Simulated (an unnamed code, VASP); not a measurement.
**InGaSe2 in two plane-wave programs**

Aim: how closely do two programs agree when they are given the same cell, functional and k mesh? The cell is taken from a series of runs on this material, whose earlier steps may have relaxed, scaled, displaced or heated it; both programs get it as it stands.

Main program and level: unnamed code; plane waves, with VASP 6.6.1 beside it; PBE.

## 1. Starting point

The cell holds 4 atoms: 1 In, 2 Se and 1 Ga. Cell: a = 3.943 Å, b = 3.943 Å, c = 33.643 Å, α = 90.0°, β = 90.0°, γ = 60.0°. As first built, before any earlier steps moved the atoms or strained the cell (in the runner's words): the Ga of the upper face replaced by In in a single layer of GaSe. Vacuum lies along c.

## 2. The unnamed code: single point, PBE

The unnamed code runs on its default PAW (the set named soft_2) files.

A single point takes one fixed geometry, so differences don't come from the geometry; what else differs is listed under the comparison.

Contents of input.yaml:

```yaml
crystal:
  lattice:
    - [3.9426858293, 0.0, 0.0]
    - [1.9713429146, 3.4144660873, 0.0]
    - [0.0, 0.0, 33.642666337]
  atoms:
    - { symbol: In, position: [0.0, 0.0, 0.3460487238] }
    - { symbol: Se, position: [0.6666666667, 0.6666666667, 0.3860884109] }
    - { symbol: Se, position: [0.6666666667, 0.6666666667, 0.2338183889] }
    - { symbol: Ga, position: [0.0, 0.0, 0.2672606172] }
  periodic: [true, true, false]
kpoints:
  mp_grid: { grid: [8, 8, 1] }
scf:
  occupations: { method: fixed }
hamiltonian:
  xc: pbe
  pseudopotentials: { kind: paw }
output:
  optics:
    e_range: [0, 10]
    de: 0.05
    sigma: 0.1
    nscf_kmesh: { grid: [15, 15, 1] }
    bands: { spectra_wanted_up_to: 10 }
```

On the command line:

```
dft run input.yaml --threads 4 --pin off --max-ram 8192MiB --backend cpu --events-out ev --progress --plain --runs-dir out
```

Numbers of over 12 decimals in the logs are rounded to 6 here.

Output:

```text
Engine: dft, aarch64-unknown-linux-gnu
Pseudopotentials: kind: paw
Pseudopotential: In, paw, valence charge 13, recommended cutoff 420 eV (normal), In.paw
Pseudopotential: Se, paw, valence charge 16, recommended cutoff 420 eV (normal), Se.paw
Pseudopotential: Ga, paw, valence charge 13, recommended cutoff 420 eV (normal), Ga.paw
Functional definition: PBE
  parameter kappa = 0.804
  parameter beta = 0.066725
  exchange = pbe_x(kappa = kappa, mu = beta*pi^2/3)
  correlation = pbe_c(beta = beta)
Crystal: 4 atoms, lattice volume = 452.903 Å³
Basis set: ecut = 420 eV, 8981 PW (Γ)
Bands: 35, of which v1, the nominal top of the filled ones, is band 29 counted from 1 (28 counted from 0)
Symmetry: 6 space group operations
Space group: P3m1 (ITA 156), of the structure as read, at distance tolerance 7.7e-5 Å
k-points: 10 of 64 (time reversal used)
Non-local potential: In, projectors of the file, l = 0: 2, l = 1: 2, l = 2: 2, l = 3: 2
Non-local potential: Se, projectors of the file, l = 0: 2, l = 1: 2, l = 2: 3, l = 3: 1
Non-local potential: Ga, projectors of the file, l = 0: 2, l = 1: 2, l = 2: 3, l = 3: 1
PAW form: soft (Blöchl's): semilocal exchange-correlation on the pseudo side does not see the compensation charge
PAW one-centre angular grid: In, 590 points (default); XC on 64 Gauss nodes
PAW one-centre angular grid: Se, 590 points (default); XC on 64 Gauss nodes
PAW one-centre angular grid: Ga, 590 points (default); XC on 64 Gauss nodes
Initial density: superposition of atomic densities (neutral atoms: chi_scale 0, normalization atom), corrected by the library's trained network
Initial wavefunctions: pseudopotential atomic-orbital guess
Functional: x = pbe(κ = 0.804, μ = 0.219515), c = pbe(β = 0.066725)
SCF iter   1: F=—  HF=-20321.158902 eV  |F-HF|=—  |Δ(HF+E_count)|=         —  Δρ=1.14e-3  dr2=5.88e-2  ethr=1.77e-3  ⟨swp⟩=6.8  Hψ=1370  notcnv=0  defer=40
preconditioner: auto → Resta (q_TF=auto, 1.937 Å⁻¹)  ε∞=1.6  [insulator: Δε(μ)=1.433 eV  Ē_g=14.053 eV  n_scr=62 (ndim 8)  ℏωp=10.8 eV  f_vac=0.742  ε∞_Penn≈1.6  vacuum switching on, ρ_ref=1.4e-2 e/Å³]
SCF iter   2: F=—  HF=-20321.177026 eV  |F-HF|=—  |Δ(HF+E_count)|=   1.81e-2  Δρ=1.97e-3  dr2=2.72e-1  ethr=1.01e-4  ⟨swp⟩=4.3  Hψ=722  notcnv=0  defer=40
SCF iter   3: F=—  HF=-20321.150110 eV  |F-HF|=—  |Δ(HF+E_count)|=   2.69e-2  Δρ=3.21e-4  dr2=1.40e-3  ethr=1.01e-4  ⟨swp⟩=3.6  Hψ=428  notcnv=0  defer=40
SCF iter   4: F=—  HF=-20321.150437 eV  |F-HF|=—  |Δ(HF+E_count)|=   3.26e-4  Δρ=1.74e-4  dr2=3.59e-4  ethr=2.41e-6  ⟨swp⟩=3.4  Hψ=734  notcnv=0  defer=40
SCF iter   5: F=—  HF=-20321.150463 eV  |F-HF|=—  |Δ(HF+E_count)|=   2.65e-5  Δρ=5.96e-5  dr2=2.18e-5  ethr=6.19e-7  ⟨swp⟩=2.4  Hψ=452  notcnv=0  defer=40
SCF iter   6: F=—  HF=-20321.150480 eV  |F-HF|=—  |Δ(HF+E_count)|=   1.67e-5  Δρ=2.63e-5  dr2=9.27e-6  ethr=3.76e-8  ⟨swp⟩=3.2  Hψ=701  notcnv=0  defer=40
SCF iter   7: F=—  HF=-20321.150478 eV  |F-HF|=—  |Δ(HF+E_count)|=   1.94e-6  Δρ=1.04e-5  dr2=4.87e-7  ethr=1.60e-8  ⟨swp⟩=2.4  Hψ=514  notcnv=0  defer=40
SCF iter   8: F=—  HF=-20321.150477 eV  |F-HF|=—  |Δ(HF+E_count)|=   1.26e-6  Δρ=2.75e-6  dr2=4.25e-8  ethr=8.40e-10  ⟨swp⟩=3.1  Hψ=692  notcnv=0  defer=40
SCF iter   9: F=—  HF=-20321.150477 eV  |F-HF|=—  |Δ(HF+E_count)|=   8.51e-9  Δρ=8.61e-7  dr2=2.85e-9  ethr=7.32e-11  ⟨swp⟩=3.0  Hψ=739  notcnv=0  defer=40
SCF iter  10: F=—  HF=-20321.150477 eV  |F-HF|=—  |Δ(HF+E_count)|=   6.41e-9  Δρ=2.99e-7  dr2=4.01e-10  ethr=4.91e-12  ⟨swp⟩=2.8  Hψ=735  notcnv=0  defer=40
SCF iter  11: F=—  HF=-20321.150477 eV  |F-HF|=—  |Δ(HF+E_count)|=  5.75e-10  Δρ=1.26e-7  dr2=3.77e-10  ethr=1.00e-12  ⟨swp⟩=2.5  Hψ=654  notcnv=0  defer=40
SCF iter  12: F=—  HF=-20321.150477 eV  |F-HF|=—  |Δ(HF+E_count)|=  2.55e-11  Δρ=6.59e-8  dr2=1.78e-10  ethr=1.00e-12  ⟨swp⟩=2.1  Hψ=385  notcnv=0  defer=40
SCF iter  13: F=—  HF=-20321.150477 eV  |F-HF|=—  |Δ(HF+E_count)|=  8.37e-11  Δρ=2.79e-8  dr2=1.60e-11  ethr=1.00e-12  ⟨swp⟩=1.7  Hψ=365  notcnv=0  defer=40
SCF iter  14: F=-20321.150477 eV  HF=-20321.150477 eV  |F-HF|=1.89e-10  |Δ(HF+E_count)|=  1.60e-10  Δρ=8.90e-9  dr2=1.29e-12  ethr=1.00e-12  ⟨swp⟩=19.7  Hψ=1751  notcnv=0
SCF 1 converged in 14 iterations: F = -20321.150477 eV  dr2 = 1.29e-12
  greatest PAW one-centre occupation: 1.000 electrons in one spin orbital (limit 2), on the Se atom at site 1 (counted from 0), in its partial waves of l = 2
NSCF: frozen V_eff on 27 k-points
NSCF: frozen V_eff on 1 k-points
[...]
output.optics: what the bands over the 67 summed would add to eps1, eps2 and the energy-loss function is held between a lower and an upper bound (8 Lanczos steps). eps1, eps2 and their loss function (loss_summed_bands) are given on every row as the summed bands alone make them. Along an axis, on a row where the two bounds hold the loss function to about 1 % of the greater of itself and 0.5 % of |1/eps|, its cell (loss_completed) is given, with the completed eps1 and eps2 that it is formed of (a cell that is left empty reads nan in the table and null in the record). The two bounds hold it so along every axis on all 201 rows up to 10.000 eV. [rest of the remark cut]
SCF converged after 14 iterations
Free energy (F): -20321.150477 eV
Harris-Foulkes:  -20321.150477 eV  (|F-HF|=1.89e-10)
Internal energy: -20321.150477 eV  (E = F + TS)
E sigma→0 (E₀):  -20321.150477 eV
Fermi energy:    -5.899723 eV
--- Per-component energies (eV) ---
  E_band       = -1641.461515
  E_kinetic    = 593.331591
  E_local      = -142935.324872  (includes V_loc(G=0)·N_el)
  E_nonlocal   = -399.461052
  E_hartree    = 70864.531614
  E_xc         = -491.368707
  E_vxc        = -351.591440  (∫ρ·V_xc dr)
  E_paw        = -9966.777559  (= ΣΔE_a)
  E_vpaw       = -277.477703  (= ΣTr[D̂ρ^β])
  E_aug_tail   = -0.001292  (compensation charges beyond the density's cutoff)
  E_ewald      = 62013.919799
  E_smearing   = -0.000000  (= −TS)
  E_closure    = -0.000000  (closes the sum)
  Σ components = -20321.150477   (vs F -20321.150477, Δ=0.00e0)
--- Band table (eV; the first three rows and the last of 10) ---
  k-point 0: bands = [... 25 lower, -6.7406, -6.1146, -6.1146, -5.9894, -4.5097, -3.0123, -1.2389 (-1.2389°), -1.2389 (-1.2389°), ... 2 higher]
  k-point 1: bands = [... 25 lower, -6.9399, -6.9276, -6.2969, -5.8997, -3.7599, -2.3917, -1.6957 (-1.6957°), -1.0003 (-1.0003°), ... 2 higher]
  k-point 2: bands = [... 25 lower, -7.7094, -7.3517, -6.6844, -6.0203, -3.5032, -2.7903, -1.1345 (-1.1344°), -0.8720 (-0.8720°), ... 2 higher]
  k-point 9: bands = [... 25 lower, -8.5889, -7.8800, -7.2374, -7.0705, -3.2232, -2.8827, -1.6168, -0.6134, ... 2 higher]
  ° read free of the cell's end (the report's vacuum.weakly_bound_levels)
```

The job ended after 87 s (4 threads of Arm Neoverse V2, shared host; peak memory 1.5 GiB).

The column dr2 measures how far the density is from self-consistency, as an energy; F and HF (Harris–Foulkes) agree once it is small.

## 3. VASP: single point, PBE

The same cell, functional and mesh now go to VASP, with its own data sets.

Lines of VASP's logs that name or quote its potential files are left out.

Contents of INCAR:

```
SYSTEM = InGaSe2
PREC = Accurate
ENCUT = 400
EDIFF = 1E-06
NELM = 120
ISMEAR = 0
SIGMA = 0.01
LREAL = .FALSE.
ALGO = Normal
GGA = PE
NBANDS = 25
LORBIT = 11
LWAVE = .FALSE.
LCHARG = .FALSE.
ISIF = 2
LDIPOL = .TRUE.
IDIPOL = 3
DIPOL = 0.5 0.5 0.308
LVHAR = .TRUE.
LASPH = .TRUE.
GGA_COMPAT = .FALSE.
EFERMI = MIDGAP
NELMDL = -8
KPAR = 2
```

Contents of POSCAR:

```
InGaSe2
1.0
    3.9426858293      0.0000000000      0.0000000000
    1.9713429146      3.4144660873      0.0000000000
    0.0000000000      0.0000000000     33.6426663370
In Se Ga
1 2 1
Direct
    0.0000000000      0.0000000000      0.3460487238
    0.6666666667      0.6666666667      0.3860884109
    0.6666666667      0.6666666667      0.2338183889
    0.0000000000      0.0000000000      0.2672606172
```

Contents of KPOINTS:

```
Automatic mesh
0
Gamma
8 8 1
0 0 0
```

Potentials, in the order of the species: In_d, Se and Ga_d (PBE family, release 64).

On the command line:

```
mpirun -np 2 vasp_std
```

Output:

```text
[banner, memory and clock lines left out]
running    2 mpi-ranks, on    1 nodes
 distrk:  each k-point on    1 cores,    2 groups
 distr:  one band on    1 cores,    1 groups

 POSCAR found type information on POSCAR InSeGa
 POSCAR found :  3 types and       4 ions
 LDA part: xc-table for (Slater+PW92), standard interpolation
 POSCAR, INCAR and KPOINTS ok, starting setup
 FFT: planning ... GRIDC
 FFT: planning ... GRID_SOFT
 FFT: planning ... GRID
 WAVECAR not read
 entering main loop
       N       E                     dE             d eps       ncg     rms          rms(c)
DAV:   1     0.251236090063E+03    0.25124E+03   -0.13816E+04   588   0.100E+03
DAV:   2     0.160699484624E+02   -0.23517E+03   -0.23148E+03   627   0.257E+02
DAV:   3    -0.137523349822E+02   -0.29822E+02   -0.29639E+02   652   0.104E+02
DAV:   4    -0.149412984610E+02   -0.11890E+01   -0.11868E+01   696   0.255E+01
DAV:   5    -0.149684386884E+02   -0.27140E-01   -0.27137E-01   678   0.334E+00
DAV:   6    -0.149700745244E+02   -0.16358E-02   -0.16358E-02   775   0.727E-01
DAV:   7    -0.149701024867E+02   -0.27962E-04   -0.27962E-04   711   0.100E-01
DAV:   8    -0.149701039367E+02   -0.14500E-05   -0.14499E-05   751   0.212E-02    0.570E+00
DAV:   9    -0.146157186797E+02    0.35439E+00   -0.82605E-01   694   0.147E+01    0.355E+00
DAV:  10    -0.145945199962E+02    0.21199E-01   -0.41218E-01   708   0.469E+00    0.735E-01
DAV:  11    -0.145917702992E+02    0.27497E-02   -0.37639E-02   808   0.236E+00    0.453E-01
DAV:  12    -0.145923161435E+02   -0.54584E-03   -0.56195E-03   663   0.461E-01    0.119E-01
DAV:  13    -0.145923434433E+02   -0.27300E-04   -0.66095E-04   768   0.283E-01    0.563E-02
DAV:  14    -0.145923767433E+02   -0.33300E-04   -0.27828E-04   599   0.953E-02    0.203E-02
[...]
DAV:  18    -0.145926536755E+02   -0.13206E-03   -0.13296E-05   475   0.115E-02    0.240E-03
DAV:  19    -0.145926771713E+02   -0.23496E-04   -0.11468E-06   504   0.450E-03    0.188E-03
DAV:  20    -0.145927015641E+02   -0.24393E-04   -0.74372E-07   450   0.320E-03    0.747E-04
DAV:  21    -0.145927130482E+02   -0.11484E-04   -0.29767E-07   445   0.245E-03    0.757E-04
DAV:  22    -0.145927188743E+02   -0.58262E-05   -0.77182E-08   431   0.169E-03    0.288E-04
DAV:  23    -0.145927223294E+02   -0.34551E-05   -0.15160E-07   411   0.116E-03    0.338E-04
DAV:  24    -0.145927235294E+02   -0.12000E-05   -0.18546E-08   397   0.841E-04    0.131E-04
DAV:  25    -0.145927241883E+02   -0.65891E-06   -0.89661E-09   365   0.579E-04
   1 F= -.14592724E+02 E0= -.14592724E+02  d E =0.000000E+00
```

From OUTCAR (step 3):

```text
ion  position               nearest neighbor table
   1  0.000  0.000  0.346-   2 2.65   2 2.65   2 2.65   4 2.65
   2  0.667  0.667  0.386-   1 2.65   1 2.65   1 2.65
   3  0.667  0.667  0.234-   4 2.54   4 2.54   4 2.54
   4  0.000  0.000  0.267-   3 2.54   3 2.54   3 2.54   1 2.65

  LATTYP: Found a hexagonal cell.
 ALAT       =     3.9426858293
 C/A-ratio  =     8.5329310510

 Subroutine GETGRP returns: Found  6 space group operations
 (whereof  6 operations were pure point group operations)

The static configuration has the point symmetry C_3v.

 Found     10 irreducible k-points:

   k-points           NKPTS =     10   k-points in BZ     NKDIM =     10   number of bands    NBANDS=     25

   dimension x,y,z NGX =    28 NGY =   28 NGZ =  224
   dimension x,y,z NGXF=    56 NGYF=   56 NGZF=  448

   ENCUT  =  400.0 eV  29.40 Ry    5.42 a.u.   6.43  6.43 54.86*2*pi/ulx,y,z

   NELECT =      38.0000    total number of electrons

 k-points in reciprocal lattice and weights: Automatic mesh
   0.00000000  0.00000000  0.00000000       0.016
   0.12500000 -0.00000000  0.00000000       0.094
   0.25000000 -0.00000000  0.00000000       0.094
   0.37500000  0.00000000  0.00000000       0.094
   0.50000000 -0.00000000  0.00000000       0.047
   0.25000000  0.12500000  0.00000000       0.094
   0.37500000  0.12500000  0.00000000       0.188
   0.50000000  0.12500000  0.00000000       0.188
   0.50000000  0.25000000  0.00000000       0.094
  -0.37500000  0.25000000  0.00000000       0.094

 dipolmoment           0.000000      0.000000      0.011986 electrons x Angstroem

 average (electrostatic) potential at core
       1-104.2137       2 -61.0984       3 -61.4675       4 -73.6514

 E-fermi :  -3.0873

 k-point     1 :       0.0000    0.0000    0.0000
  band No.  band energies     occupation
    ...
     15      -4.6213      2.00000
     16      -4.6213      2.00000
     17      -3.9935      2.00000
     18      -3.9935      2.00000
     19      -3.8664      2.00000
     20      -2.3999      0.00000
     21      -0.8984      0.00000
     22       0.8790      0.00000
     23       0.8790      0.00000
     24       1.6280      0.00000
    ...

 k-point     2 :       0.1250   -0.0000    0.0000
  band No.  band energies     occupation
    ...
     15      -5.4647      2.00000
     16      -4.8209      2.00000
     17      -4.8083      2.00000
     18      -4.1760      2.00000
     19      -3.7747      2.00000
     20      -1.6470      0.00000
     21      -0.2763      0.00000
     22       0.4235      0.00000
     23       1.1192      0.00000
     24       1.6986      0.00000
    ...

 k-point     3 :       0.2500   -0.0000    0.0000
  band No.  band energies     occupation
    ...
     15      -6.3318      2.00000
     16      -5.5884      2.00000
     17      -5.2330      2.00000
     18      -4.5640      2.00000
     19      -3.8939      2.00000
     20      -1.3877      0.00000
     21      -0.6718      0.00000
     22       0.9831      0.00000
     23       1.2456      0.00000
     24       1.4399      0.00000
    ...

  Total       -0.0129077     -0.0129077     -0.0230058      0.0000000      0.0000000      0.0000000
  in kB       -0.0456618     -0.0456618     -0.0813845      0.0000000      0.0000000      0.0000000
  external PRESSURE =      -0.0575694 kB  Pullay stress =       0.0000000 kB

  energy-cutoff  :      400.00
  volume of cell :      452.90
      direct lattice vectors                 reciprocal lattice vectors
     3.942685829  0.000000000  0.000000000     0.253634209 -0.146435779  0.000000000
     1.971342915  3.414466087  0.000000000     0.000000000  0.292871557  0.000000000
     0.000000000  0.000000000 33.642666337     0.000000000  0.000000000  0.029724160

 POSITION                                       TOTAL-FORCE (eV/Angst)
 -----------------------------------------------------------------------------------
      0.00000      0.00000     11.64200        -0.000000     -0.000000     -0.012676
      3.94269      2.27631     12.98904        -0.000000     -0.000000      0.018735
      3.94269      2.27631      7.86627        -0.000000      0.000000     -0.020846
      0.00000      0.00000      8.99136         0.000000      0.000000      0.014786
 -----------------------------------------------------------------------------------
    total drift:                               -0.000001     -0.000000     -0.003613

  FREE ENERGIE OF THE ION-ELECTRON SYSTEM (eV)
  ---------------------------------------------------
  free  energy   TOTEN  =       -14.5927241883 eV

  energy  without entropy=      -14.5927241883  energy(sigma->0) =      -14.59272419

 vacuum level on the upper side and lower side of the slab         2.204         2.043

 total charge
# of ion       s       p       d       tot
------------------------------------------
    1        0.857   0.678   9.886  11.420
    2        1.473   2.338   0.023   3.834
    3        1.468   2.321   0.023   3.812
    4        0.901   0.658   9.977  11.535
--------------------------------------------------
tot          4.698   5.995  19.909  30.601

[... 3 further parts left out ...]
```

## 4. Differences

Known differences besides the potentials themselves: fixed occupations in the unnamed code, narrow Gaussian smearing in VASP; the unnamed code cuts the interaction across the vacuum, VASP repeats the sheet with a dipole correction (LDIPOL); the data sets hold 58 valence electrons in the unnamed code (on its default PAW (the set named soft_2) files) and 38 in VASP; the cutoff is 420 eV in the unnamed code and 400 eV in VASP. Total energies have different zeros and are not compared.

The two programs side by side:

| quantity | unnamed code | VASP | difference |
| --- | --- | --- | --- |
| gap on the k mesh (eV) | 1.390 | 1.375 | +0.015 |

A gap on the mesh is an upper bound, since the band edges may lie between its points. Where the cell holds vacuum, a pressure given here is an average over it and none of the material.

## 5. Outcome

```json
{
 "difference in gap on the k mesh (single point, PBE)": "0.015 eV"
}
```

In words: The difference in gap on the k mesh is 0.015 eV (single point, PBE), within the 0.08 eV picked in this series as the mark of a large difference. The data sets hold unlike numbers of valence electrons (58 in the unnamed code and 38 in VASP), so part of the differences may come from the potentials. Such differences can come from data sets, numerical settings and the points named under the comparisons, not from the functional's error against experiment.

[Lines on the potential files, build, host, timing and source positions are cut from VASP's logs without a mark.]

[Logs are printed without paths, hosts, clocks, repeated set-up lines and the standing remarks that a program may print on its own settings, such as how far it seeks lower states.]

[Hosts, paths, dates, database ids (printed as entryN), source tags and the programs' standing remarks are cut or masked in the printed files.]

[VASP runs that did not converge can be left out without a line of their own.]
